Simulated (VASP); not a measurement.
# ScPd3 (Pm-3m) in VASP: notebook, part 2 of 2

VASP 6.6.1.

**5. Relaxation of the atoms, r2SCAN**

POSCAR

```
ScPd3
1.0
    4.0025963800      0.0000000000      0.0000000000
    0.0000000000      4.0025963800      0.0000000000
    0.0000000000      0.0000000000      4.0025963800
Sc Pd
1 3
Direct
    0.0000000000      0.0000000000      0.0000000000
    0.0000000000      0.5000000000      0.5000000000
    0.5000000000      0.0000000000      0.5000000000
    0.5000000000      0.5000000000      0.0000000000
```

INCAR.step1

```
SYSTEM = ScPd3
PREC     = Accurate       ! precision mode
ENCUT    = 520            ! plane-wave cutoff, eV
ISMEAR   = -1             ! smearing method
SIGMA    = 0.1            ! smearing width, eV
LREAL    = .FALSE.        ! projectors in reciprocal space
LASPH    = .TRUE.         ! aspherical terms in the spheres
NELM     = 60             ! most SCF steps
GGA      = PE             ! functional
ALGO     = Normal         ! electronic algorithm
EDIFF    = 1E-4           ! SCF threshold, eV
LWAVE    = .TRUE.         ! write WAVECAR
LCHARG   = .FALSE.        ! write CHGCAR
```

INCAR.step2

```
SYSTEM = ScPd3
PREC     = Accurate       ! precision mode
ENCUT    = 520            ! plane-wave cutoff, eV
EDIFF    = 1E-7           ! SCF threshold, eV
ISMEAR   = -1             ! smearing method
SIGMA    = 0.1            ! smearing width, eV
LREAL    = .FALSE.        ! projectors in reciprocal space
LASPH    = .TRUE.         ! aspherical terms in the spheres
NELM     = 60             ! most SCF steps
ALGO     = Normal         ! electronic algorithm
ISIF     = 2              ! what is computed and relaxed
LWAVE    = .FALSE.        ! write WAVECAR
LCHARG   = .FALSE.        ! write CHGCAR
METAGGA  = R2SCAN         ! meta-GGA
LMIXTAU  = .TRUE.       
IBRION   = 2              ! ionic algorithm
NSW      = 50             ! ionic steps
EDIFFG   = -0.01          ! ionic threshold
ISTART   = 1
```

KPOINTS

```
regular mesh
0
G
  9 9 9
  0 0 0
```

Potentials or basis: VASP PAW PBE potentials, release 64 (Sc_sv, Pd).

The run is started by

```bash
$ cat potpaw_PBE.64/Sc_sv/POTCAR potpaw_PBE.64/Pd/POTCAR > POTCAR
$ cp INCAR.step1 INCAR
$ mpirun -np 1 vasp_std > vasp.out
$ cp INCAR.step2 INCAR
$ mpirun -np 1 vasp_std > vasp.out
```

OUTCAR:

```text
SYSTEM = ScPd3
   PREC = Accurate
   ENCUT = 520
   EDIFF = 1E-7
   ISMEAR = -1
   LREAL = .FALSE.
   LASPH = .TRUE.
   NELM = 60
   ISIF = 2
   METAGGA = R2SCAN
   IBRION = 2
   NSW = 50
   EDIFFG = -0.01
   ISTART = 1

 ion  position               nearest neighbor table
   1  0.000  0.000  0.000-   2 2.83   3 2.83   4 2.83   2 2.83   3 2.83   2 2.83   4 2.83   2 2.83
                             3 2.83   4 2.83   3 2.83   4 2.83
   2  0.000  0.500  0.500-   1 2.83   3 2.83   4 2.83   1 2.83   4 2.83   1 2.83   3 2.83   1 2.83
                             3 2.83   4 2.83   4 2.83   3 2.83
   3  0.500  0.000  0.500-   1 2.83   2 2.83   4 2.83   1 2.83   4 2.83   2 2.83   4 2.83   4 2.83
                             1 2.83   2 2.83   1 2.83   2 2.83
   4  0.500  0.500  0.000-   1 2.83   2 2.83   3 2.83   2 2.83   3 2.83   1 2.83   3 2.83   3 2.83
                             1 2.83   2 2.83   2 2.83   1 2.83

  LATTYP: Found a simple cubic cell.
 ALAT       =     4.0025963800

  Lattice vectors:

 A1 = (   4.0025963800,   0.0000000000,   0.0000000000)
 A2 = (   0.0000000000,   4.0025963800,   0.0000000000)
 A3 = (   0.0000000000,   0.0000000000,   4.0025963800)

Analysis of symmetry for initial positions (statically):
[... 175 lines left out ...]

  energy without entropy =      -83.66276105  energy(sigma->0) =      -83.70231610

 E-fermi :   8.1916     XC(G=0): -13.3796

 val. band max:        8.1824552372   @ k =   0.3333   0.2222   0.0000
 cond. band min:       8.2260048422   @ k =   0.0000   0.0000   0.0000
 fundamental gap:      0.0435496050
 Fermi energy:         8.1916027594

 k-point     1 :       0.0000    0.0000    0.0000
  band No.  band energies     occupation
      1     -43.3476      2.00000
      2     -20.9995      2.00000
      3     -20.9995      2.00000
      4     -20.9995      2.00000
      5       1.3559      2.00000
      6       3.1897      2.00000
[... 637 lines left out ...]
     23      10.2517      0.00000
     24      10.4801      0.00000

 [... further k-points ...]
[... 5 lines left out ...]
  --------------------------------------------------------------------------------------
  -------------------------------------------------------------------------------------
  Total       -1.0148373     -1.0148373     -1.0148373      0.0000000     -0.0000000      0.0000000
  in kB      -25.3560513    -25.3560513    -25.3560513      0.0000000     -0.0000000      0.0000000
  external PRESSURE =     -25.3560513 kB  Pullay stress =       0.0000000 kB

 VOLUME and BASIS-vectors are now :
 -----------------------------------------------------------------------------
  energy-cutoff  :      520.00
  volume of cell :       64.12
      direct lattice vectors                 reciprocal lattice vectors
     4.002596380  0.000000000  0.000000000     0.249837832  0.000000000  0.000000000
     0.000000000  4.002596380  0.000000000     0.000000000  0.249837832  0.000000000
     0.000000000  0.000000000  4.002596380     0.000000000  0.000000000  0.249837832

 POSITION                                       TOTAL-FORCE (eV/Angst)
 -----------------------------------------------------------------------------------
      0.00000      0.00000      0.00000         0.000000      0.000000      0.000000
      0.00000      2.00130      2.00130         0.000000      0.000000      0.000000
      2.00130      0.00000      2.00130         0.000000      0.000000      0.000000
      2.00130      2.00130      0.00000         0.000000      0.000000      0.000000
 -----------------------------------------------------------------------------------
    total drift:                                0.000000      0.000000     -0.000000

  FREE ENERGIE OF THE ION-ELECTRON SYSTEM (eV)
  ---------------------------------------------------
  free  energy   TOTEN  =       -83.7418711397 eV

  energy  without entropy=      -83.6627610517  energy(sigma->0) =      -83.70231610

 reached required accuracy - stopping structural energy minimisation
```

OUTCAR.step1:

```text
SYSTEM = ScPd3
   PREC = Accurate
   ENCUT = 520
   ISMEAR = -1
   LREAL = .FALSE.
   LASPH = .TRUE.
[... 880 lines left out ...]
      0.00000      2.00130      2.00130         0.000000      0.000000      0.000000
      2.00130      0.00000      2.00130         0.000000      0.000000      0.000000
      2.00130      2.00130      0.00000         0.000000      0.000000      0.000000
 -----------------------------------------------------------------------------------
    total drift:                                0.000000      0.000000     -0.000000

  FREE ENERGIE OF THE ION-ELECTRON SYSTEM (eV)
  ---------------------------------------------------
  free  energy   TOTEN  =       -25.3093610601 eV

  energy  without entropy=      -25.2229736637  energy(sigma->0) =      -25.26616736
```

OSZICAR.step1:

```text
N       E                     dE             d eps       ncg     rms          rms(c)
DAV:   1     0.388455956271E+03    0.38846E+03   -0.19429E+04  1680   0.177E+03
DAV:   2     0.132527547827E+02   -0.37520E+03   -0.37147E+03  1704   0.476E+02
DAV:   3    -0.261161600216E+02   -0.39369E+02   -0.38121E+02  2664   0.117E+02
DAV:   4    -0.271092768963E+02   -0.99312E+00   -0.98579E+00  2232   0.257E+01
DAV:   5    -0.271368944120E+02   -0.27618E-01   -0.27601E-01  2184   0.294E+00    0.119E+01
DAV:   6    -0.255188420202E+02    0.16181E+01   -0.38123E+00  2656   0.212E+01    0.491E+00
DAV:   7    -0.253240895593E+02    0.19475E+00   -0.93391E-01  2768   0.935E+00    0.166E+00
DAV:   8    -0.253109154713E+02    0.13174E-01   -0.35387E-02  2384   0.199E+00    0.644E-01
DAV:   9    -0.253094545832E+02    0.14609E-02   -0.35907E-03  2160   0.523E-01    0.102E-01
DAV:  10    -0.253094522073E+02    0.23759E-05   -0.22961E-03  2752   0.496E-01    0.604E-02
DAV:  11    -0.253093610601E+02    0.91147E-04   -0.48411E-04  1984   0.232E-01
   1 F= -.25309361E+02 E0= -.25266167E+02  d E =-.863874E-01
```

Run time: 4.7 min. Hardware: 1 thread of Oxide Virtual Turin-like, shared host; peak memory 0.17 GiB.

What came out:

- Free energy: -83.7419 eV
- Pressure after relaxing: -2.5 GPa
- Band gap on the k mesh: zero (an odd number of electrons rules out a gap without spin polarisation)

Final structure:
```cif
data_structure
_symmetry_space_group_name_H-M 'P 1'
_symmetry_Int_Tables_number 1
_cell_length_a 4.0026
_cell_length_b 4.0026
_cell_length_c 4.0026
_cell_angle_alpha 90.000
_cell_angle_beta 90.000
_cell_angle_gamma 90.000
_cell_volume 64.12
loop_
_atom_site_label
_atom_site_type_symbol
_atom_site_fract_x
_atom_site_fract_y
_atom_site_fract_z
_atom_site_occupancy
Sc1 Sc 0.00000 0.00000 0.00000 1
Pd1 Pd 0.00000 0.50000 0.50000 1
Pd2 Pd 0.50000 0.00000 0.50000 1
Pd3 Pd 0.50000 0.50000 0.00000 1
```

Caveat: the relaxation stopped at its first step, so nothing moved; the PAW data sets were made with another functional, which shifts forces and pressure a little.

**6. Overview**

| task | cell | gap on the mesh (eV) | pressure (GPa) |
| --- | --- | --- | --- |
| single point | a = 4.003 Å, 4 atoms | none | -2.5 |
| single point | a = 4.029 Å, 4 atoms | none | -5.3 |
| single point | a = 4.054 Å, 4 atoms | none | -7.7 |
| relaxation of the atoms | atoms relaxed from a = 4.003 Å, 4 atoms | none | -2.5 |

Alike in all rows: level r2SCAN; potentials or basis VASP PAW PBE potentials, release 64 (Sc_sv, Pd); no spin polarisation; k mesh 9 × 9 × 9; cutoff (eV) 520; smearing fermi-dirac 0.1 eV.

Caveats: the PAW data sets were made with another functional, which shifts forces and pressure a little; the cell stands under tension (at least some runs); the relaxation stopped at its first step, so nothing moved (at least some runs).

Total energies depend on the potentials used, so only differences within one code and one set of settings carry meaning.

The gap in the log of VASP goes by the Fermi energy; the results here count the filled bands.